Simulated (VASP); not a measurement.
# TlGaF6 (R-3) in VASP: a series of runs

The runs below take TlGaF6 through single point, with LDA.

Program: VASP 6.6.1. These are calculated values, not measurements. Logs are shortened: lines on timing, memory, paths and dates and some standing lists are left out, and cuts for length are marked.

## Step 1: The cell of the first run

Symmetry: R-3, No. 148, trigonal system. Conventional cell: a = 5.097 Å, b = 5.097 Å, c = 14.189 Å, α = 90.00°, β = 90.00°, γ = 120.00°. Within 2.9 Å of Tl (site symmetry -3) lie 6 F at 2.18 Å. Within 2.5 Å of Ga (site symmetry -3) lie 6 F at 1.90 Å. Within 2.5 Å of F (site symmetry 1) lie 1 Ga at 1.90 Å and 1 Tl at 2.18 Å.

## Step 2: Single point, LDA

Contents of INCAR:

```
SYSTEM = TlGaF6
ALGO = Normal ; EDIFF = 1E-6
ENCUT = 520 ; ISIF = 2
ISMEAR = 0 ; LASPH = .True.
LCHARG = .True. ; LELF = .True.
LREAL = .False. ; LUSENCCL = .False.
LVHAR = .True. ; LWAVE = .False.
NBANDS = 44 ; NELM = 80
PREC = Accurate ; SIGMA = 0.01
```

Contents of KPOINTS:

```
k-points
0
Gamma
  2 2 2
  0 0 0
```

Contents of POSCAR:

```
TlGaF6
1.0
    2.5484024353      1.4713208321      4.7298156209
   -2.5484024353      1.4713208321      4.7298156209
    0.0000000000     -2.9426416641      4.7298156209
Tl Ga F
1 1 6
Direct
    0.0000000000      0.0000000000      0.0000000000
    0.5000000000      0.5000000000      0.5000000000
    0.8794321300      0.5804502700      0.2725231500
    0.5804502700      0.2725231500      0.8794321300
    0.2725231500      0.8794321300      0.5804502700
    0.4195497300      0.7274768500      0.1205678700
    0.7274768500      0.1205678700      0.4195497300
    0.1205678700      0.4195497300      0.7274768500
```

Potentials or basis: VASP PAW LDA potentials, release 64 (Tl_d, Ga_d, F).

On the command line:

```console
cat potpaw_LDA.64/Tl_d/POTCAR potpaw_LDA.64/Ga_d/POTCAR potpaw_LDA.64/F/POTCAR > POTCAR
mpirun -np 1 vasp_std > vasp.out
```

OUTCAR:

```text
SYSTEM = TlGaF6
   EDIFF = 1E-6
   ENCUT = 520
   ISIF = 2
   ISMEAR = 0
   LASPH = .True.
   LREAL = .False.
   NELM = 80
   PREC = Accurate

 ion  position               nearest neighbor table
   1  0.000  0.000  0.000-   4 2.18   6 2.18   5 2.18   7 2.18   3 2.18   8 2.18
   2  0.500  0.500  0.500-   5 1.90   7 1.90   6 1.90   4 1.90   3 1.90   8 1.90
   3  0.879  0.580  0.273-   2 1.90   1 2.18
   4  0.580  0.273  0.879-   2 1.90   1 2.18
   5  0.273  0.879  0.580-   2 1.90   1 2.18
   6  0.420  0.727  0.121-   2 1.90   1 2.18
   7  0.727  0.121  0.420-   2 1.90   1 2.18
   8  0.121  0.420  0.727-   2 1.90   1 2.18

  LATTYP: Found a trigonal (rhomboedric) cell.
 ALAT       =     5.5704843390
 COS(alpha) =     0.5814184292

  Lattice vectors:

 A1 = (   2.5484024353,   1.4713208321,   4.7298156209)
 A2 = (  -2.5484024353,   1.4713208321,   4.7298156209)
 A3 = (   0.0000000000,  -2.9426416641,   4.7298156209)

Analysis of symmetry for initial positions (statically):
=====================================================================
 Subroutine PRICEL returns:
 Original cell was already a primitive cell.

 Routine SETGRP: Setting up the symmetry group for a
 trigonal (rhombohedral) supercell.

 Subroutine GETGRP returns: Found  6 space group operations
 (whereof  6 operations were pure point group operations)
 out of a pool of 12 trial point group operations.

The static configuration has the point symmetry S_6 .

Analysis of symmetry for dynamics (positions and initial velocities):
=====================================================================
 Subroutine PRICEL returns:
 Original cell was already a primitive cell.

 Routine SETGRP: Setting up the symmetry group for a
 trigonal (rhombohedral) supercell.

 Subroutine GETGRP returns: Found  6 space group operations
 (whereof  6 operations were pure point group operations)
 out of a pool of 12 trial point group operations.

The dynamic configuration has the point symmetry S_6 .

 Subroutine INISYM returns: Found  6 space group operations
 (whereof  6 operations are pure point group operations),
 and found     1 'primitive' translations

[... 83 lines left out ...]
   ENCUT  =  520.0 eV  38.22 Ry    6.18 a.u.  10.36 10.36 10.36*2*pi/ulx,y,z
   NELM   =     80;   NELMIN=  2; NELMDL= -5     # of ELM steps
   EDIFF  = 0.1E-05   stopping-criterion for ELM
   LREAL  =      F    real-space projection
   EDIFFG = 0.1E-04   stopping-criterion for IOM
   NSW    =      0    number of steps for IOM
   IBRION =     -1    ionic relax: 0-MD 1-quasi-New 2-CG
   NFREE  =      0    steps in history (QN), initial steepest desc. (CG)
   ISIF   =      2    stress and relaxation
   ISYM   =      2    0-nonsym 1-usesym 2-fastsym
   POTIM  = 0.5000    time-step for ionic-motion
   TEBEG  =    0.0;   TEEND  =   0.0 temperature during run
   PSTRESS=    0.0 pullay stress
   NELECT =      68.0000    total number of electrons
   NUPDOWN=      -1.0000    fix difference up-down
   EMIN   =  10.00;   EMAX   =-10.00  energy-range for DOS
   EFERMI =   0.00;   METHOD = LEGACY
   ISMEAR =     0;   SIGMA  =   0.01  broadening in eV -4-tet -1-fermi 0-gaus
   EFERMI_NEDOS =   21; number of points for ismear=-14 and -15
   IALGO  =     38    algorithm
   IMIX   =      4    mixing-type and parameters
     AMIX     =   0.40;   BMIX     =  1.00
     AMIX_MAG =   1.60;   BMIX_MAG =  1.00
  volume/ion in A,a.u.               =      13.30        89.76
  Fermi-wavevector in a.u.,A,eV,Ry     =   1.410114  2.664729 27.054112  1.988421
  Thomas-Fermi vector in A             =   2.532101
   LORBIT       =      0    0 simple, 1 ext, 2 COOP (PROOUT), +10 PAW based schemes
   GGA     = CA    functional components
   LHFCALC =     F    Hartree Fock is set to
   AEXX    =    0.0000 exact exchange contribution
   IVDW    =     0    specifies the selected vdW correction
   LEPSILON=     F    determine dielectric tensor
   LRPA    =     F    only Hartree local field effects (RPA)
 non-spin polarized calculation
 Gauss-broadening in eV      SIGMA  =   0.01
  energy-cutoff  :      520.00
  volume of cell :      106.41
 maximum number of plane-waves:      2885
 NGX is ok and might be reduce to    42
   NGX = 21   NGY = 21   NGZ = 21

 number of electron      68.0000037 magnetization

 Free energy of the ion-electron system (eV)
  ---------------------------------------------------
  ext. energy  EPLUGINS =         0.00000000
  ---------------------------------------------------
  free energy    TOTEN  =       -38.11433253 eV

  energy without entropy =      -38.11433253  energy(sigma->0) =      -38.11433253

 E-fermi :  -1.3591     XC(G=0): -10.4394

 val. band max:       -1.4333354184   @ k =   0.5000   0.5000   0.0000
 cond. band min:       1.3461582179   @ k =   0.0000   0.0000   0.0000
 fundamental gap:      2.7794936363
 Fermi energy:        -1.3591281381

 k-point     1 :       0.0000    0.0000    0.0000
  band No.  band energies     occupation
      1     -21.9941      2.00000
      2     -21.1672      2.00000
      3     -21.1672      2.00000
      4     -21.1624      2.00000
      5     -21.0762      2.00000
      6     -21.0762      2.00000
[... 177 lines left out ...]
     43      13.5402      0.00000
     44      13.8824      0.00000

------------------------ aborting loop because EDIFF is reached ----------------------------------------

  FORCE on cell =-STRESS in cart. coord.  units (eV):
  Direction    XX          YY          ZZ          XY          YZ          ZX
  --------------------------------------------------------------------------------------
  -------------------------------------------------------------------------------------
  Total       -2.3196268     -2.3196268     -2.5891925     -0.0000000     -0.0000000     -0.0000000
  in kB      -34.9267233    -34.9267233    -38.9855852     -0.0000001     -0.0000000     -0.0000000
  external PRESSURE =     -36.2796773 kB  Pullay stress =       0.0000000 kB

 VOLUME and BASIS-vectors are now :
 -----------------------------------------------------------------------------
  energy-cutoff  :      520.00
  volume of cell :      106.41
      direct lattice vectors                 reciprocal lattice vectors
     2.548402435  1.471320832  4.729815621     0.196201351  0.113276903  0.070474911
    -2.548402435  1.471320832  4.729815621    -0.196201351  0.113276903  0.070474911
     0.000000000 -2.942641664  4.729815621     0.000000000 -0.226553805  0.070474911

 POSITION                                       TOTAL-FORCE (eV/Angst)
 -----------------------------------------------------------------------------------
      0.00000      0.00000      0.00000        -0.000000     -0.000000      0.000000
      0.00000      0.00000      7.09472        -0.000000     -0.000000      0.000000
      0.76193      1.34602      8.19396        -0.118618      0.019041      0.012430
      0.78472     -1.33286      8.19396         0.075799      0.093206      0.012430
     -1.54665     -0.01316      8.19396         0.042819     -0.112247      0.012430
     -0.78472      1.33286      5.99549        -0.075799     -0.093206     -0.012430
      1.54665      0.01316      5.99549        -0.042819      0.112247     -0.012430
     -0.76193     -1.34602      5.99549         0.118618     -0.019041     -0.012430
 -----------------------------------------------------------------------------------
    total drift:                               -0.000000      0.000000     -0.000000

  FREE ENERGIE OF THE ION-ELECTRON SYSTEM (eV)
  ---------------------------------------------------
  free  energy   TOTEN  =       -38.1143325281 eV

  energy  without entropy=      -38.1143325281  energy(sigma->0) =      -38.11433253
```

Run time: 20 s. Hardware: 1 × NVIDIA H100 80GB with 1 thread of AMD EPYC 7R13 (Zen 3), shared host; peak memory 1.3 GiB.

Results:

* Free energy: -38.1143 eV
* Pressure: -3.6 GPa
* Largest force: 0.121 eV/Å
* Band gap on the k mesh: 2.78 eV, indirect (least direct gap 2.91 eV)

Forces in eV/Å, atoms in the order of the input:
```
Tl   0.000  0.000  0.000
Ga   0.000  0.000  0.000
F   -0.119  0.019  0.012
F    0.076  0.093  0.012
F    0.043 -0.112  0.012
F   -0.076 -0.093 -0.012
F   -0.043  0.112 -0.012
F    0.119 -0.019 -0.012
```

Caveat: the k points lie up to 0.75 Å⁻¹ apart; spin-orbit coupling is left out, which moves the levels of the heavy elements. A k mesh can miss the band edges.

## Step 3: Single point, LDA

Contents of INCAR:

```
PREC = Accurate
ENCUT = 520
EDIFF = 1E-6
ISMEAR = 0
SIGMA = 0.01
LREAL = Auto
LASPH = T
NELM = 100
ALGO = Normal
ISIF = 2
LWAVE = F
LCHARG = F
GGA = CA
NBANDS = 82
LUSENCCL = F
```

Contents of KPOINTS:

```
regular mesh
0
Gamma
  1 2 2
```

Contents of POSCAR:

```
TlGaF6
1.0
    5.0968048706      2.9426416642      9.4596312418
   -2.5484024353      1.4713208321      4.7298156209
    0.0000000000     -2.9426416641      4.7298156209
Tl Ga F
2 2 12
Direct
    0.0000000000      0.0000000000      0.0000000000
    0.5000000000      0.0000000000      0.0000000000
    0.2500000000      0.5000000000      0.5000000000
    0.7500000000      0.5000000000      0.5000000000
    0.4397160650      0.5804502700      0.2725231500
    0.2902251350      0.2725231500      0.8794321300
    0.1362615750      0.8794321300      0.5804502700
    0.2097748650      0.7274768500      0.1205678700
    0.3637384250      0.1205678700      0.4195497300
    0.0602839350      0.4195497300      0.7274768500
    0.9397160650      0.5804502700      0.2725231500
    0.7902251350      0.2725231500      0.8794321300
    0.6362615750      0.8794321300      0.5804502700
    0.7097748650      0.7274768500      0.1205678700
    0.8637384250      0.1205678700      0.4195497300
    0.5602839350      0.4195497300      0.7274768500
```

Potentials or basis: VASP PAW LDA potentials, release 64 (Tl_d, Ga_d, F).

On the command line:

```console
cat potpaw_LDA.64/Tl_d/POTCAR potpaw_LDA.64/Ga_d/POTCAR potpaw_LDA.64/F/POTCAR > POTCAR
mpirun -np 1 vasp_std > vasp.out
```

OUTCAR:

```text
PREC = Accurate
   ENCUT = 520
   EDIFF = 1E-6
   ISMEAR = 0
   LREAL = Auto
   LASPH = T
   NELM = 100
   ISIF = 2
   GGA = CA

 ion  position               nearest neighbor table
   1  0.000  0.000  0.000-   8 2.18  12 2.18   7 2.18  15 2.18  10 2.18  11 2.18
   2  0.500  0.000  0.000-   6 2.18  14 2.18  13 2.18   9 2.18   5 2.18  16 2.18
   3  0.250  0.500  0.500-   7 1.90   9 1.90   8 1.90   6 1.90   5 1.90  10 1.90
   4  0.750  0.500  0.500-  13 1.90  15 1.90  14 1.90  12 1.90  11 1.90  16 1.90
   5  0.440  0.580  0.273-   3 1.90   2 2.18
[... 577 lines left out ...]
  Total       -4.6289134     -4.6290241     -5.1750941      0.0001368     -0.0000750     -0.0002553
  in kB      -34.8488767    -34.8497099    -38.9608103      0.0010302     -0.0005648     -0.0019218
  external PRESSURE =     -36.2197990 kB  Pullay stress =       0.0000000 kB

 VOLUME and BASIS-vectors are now :
 -----------------------------------------------------------------------------
  energy-cutoff  :      520.00
  volume of cell :      212.81
      direct lattice vectors                 reciprocal lattice vectors
     5.096804871  2.942641664  9.459631242     0.098100675  0.056638451  0.035237455
    -2.548402435  1.471320832  4.729815621    -0.196201351  0.113276903  0.070474911
     0.000000000 -2.942641664  4.729815621     0.000000000 -0.226553805  0.070474911

 POSITION                                       TOTAL-FORCE (eV/Angst)
 -----------------------------------------------------------------------------------
      0.00000      0.00000      0.00000        -0.000000     -0.000000     -0.000000
      2.54840      1.47132      4.72982         0.000000     -0.000000     -0.000000
      0.00000      0.00000      7.09472        -0.000000     -0.000000     -0.000000
      2.54840      1.47132     11.82454         0.000000     -0.000000     -0.000000
      0.76193      1.34602      8.19396        -0.119713      0.019381      0.013405
      0.78472     -1.33286      8.19396         0.076654      0.094000      0.013410
[... 8 lines left out ...]
      4.09505      1.48448     10.72530        -0.043060      0.113354     -0.013406
      1.78648      0.12530     10.72530         0.119713     -0.019381     -0.013405
 -----------------------------------------------------------------------------------
    total drift:                                0.000000     -0.000000      0.000000

  FREE ENERGIE OF THE ION-ELECTRON SYSTEM (eV)
  ---------------------------------------------------
  free  energy   TOTEN  =       -76.2365132718 eV

  energy  without entropy=      -76.2365132718  energy(sigma->0) =      -76.23651327
```

OSZICAR:

```text
N       E                     dE             d eps       ncg     rms          rms(c)
DAV:   1     0.191446149803E+04    0.19145E+04   -0.66939E+04   804   0.217E+03
DAV:   2     0.246158623922E+03   -0.16683E+04   -0.15690E+04   768   0.688E+02
DAV:   3    -0.629369214071E+02   -0.30910E+03   -0.30309E+03   716   0.238E+02
DAV:   4    -0.842397817329E+02   -0.21303E+02   -0.21079E+02   824   0.685E+01
DAV:   5    -0.847225405187E+02   -0.48276E+00   -0.48142E+00   776   0.104E+01    0.270E+01
DAV:   6    -0.766410561730E+02    0.80815E+01   -0.26029E+01   984   0.384E+01    0.222E+01
DAV:   7    -0.764625883802E+02    0.17847E+00   -0.23298E+00   718   0.632E+00    0.118E+01
DAV:   8    -0.762526708332E+02    0.20992E+00   -0.45341E-01   848   0.349E+00    0.241E+00
DAV:   9    -0.762363888335E+02    0.16282E-01   -0.44689E-02  1020   0.154E+00    0.320E-01
DAV:  10    -0.762364720628E+02   -0.83229E-04   -0.88646E-03   894   0.488E-01    0.720E-02
DAV:  11    -0.762365154544E+02   -0.43392E-04   -0.50194E-04   796   0.126E-01    0.353E-02
DAV:  12    -0.762365142267E+02    0.12277E-05   -0.36935E-05   950   0.360E-02    0.167E-02
DAV:  13    -0.762365132083E+02    0.10184E-05   -0.45254E-06   666   0.150E-02    0.614E-03
DAV:  14    -0.762365132718E+02   -0.63485E-07   -0.91707E-07   412   0.541E-03
   1 F= -.76236513E+02 E0= -.76236513E+02  d E =-.151566E-45
```

Wall time 50 s (1 × NVIDIA H100 80GB with 1 thread of AMD EPYC 7R13 (Zen 3), shared host); peak memory 1.4 GiB.

Results:

* Free energy: -76.2365 eV
* Pressure: -3.6 GPa
* Largest force: 0.122 eV/Å
* Band gap on the k mesh: 2.78 eV

Forces on the atoms (eV/Å):
```
Tl   0.000  0.000  0.000
Tl   0.000  0.000  0.000
Ga   0.000  0.000  0.000
Ga   0.000  0.000  0.000
F   -0.120  0.019  0.013
F    0.077  0.094  0.013
F    0.043 -0.113  0.013
F   -0.077 -0.094 -0.013
F   -0.043  0.113 -0.013
F    0.120 -0.019 -0.013
F   -0.120  0.019  0.013
F    0.077  0.094  0.013
F    0.043 -0.113  0.013
F   -0.077 -0.094 -0.013
F   -0.043  0.113 -0.013
F    0.120 -0.019 -0.013
```

Stress tensor (GPa, compression positive):
```
-3.48  0.00  0.00
 0.00 -3.48  0.00
 0.00  0.00 -3.90
```

Caveat: the k points lie up to 0.75 Å⁻¹ apart; spin-orbit coupling is left out, which moves the levels of the heavy elements. A k mesh can miss the band edges.
